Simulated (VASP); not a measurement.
InAs (zinc blende): the formation energy from VASP (plane waves, PAW) at several levels of theory. The references are the elements' solids at the same level; no temperature or zero-point terms are added.

```tsv
level	formation energy (eV/atom)	error against measurement (eV/atom)
LDA	-0.208	+0.10
PBE	-0.245	+0.07
PBEsol	-0.197	+0.11
```

Measured: -0.310 eV/atom at 298 K (as given by Yubo Zhang et al., npj Computational Materials (2018), doi:10.1038/s41524-018-0065-z).

The cell of the LDA run:

Space group F-43m (No. 216); a = b = c = 6.0323 Å, α = β = γ = 90.00°

```
atom  site  symmetry       x       y       z
----  ----  --------  ------  ------  ------
In      4a      -43m  0.0000  0.0000  0.0000
As      4d      -43m  0.7500  0.7500  0.7500
```
(The calculation used a cell of 2 atoms; values per cell refer to that cell.)

Only levels that ran to the end are used. Left out are those held back, those with too coarse a band path, GW runs whose mesh misses a band edge, hybrids' fits of cells that aren't cubic and levels without matching references; a question may draw on a part of the rest.
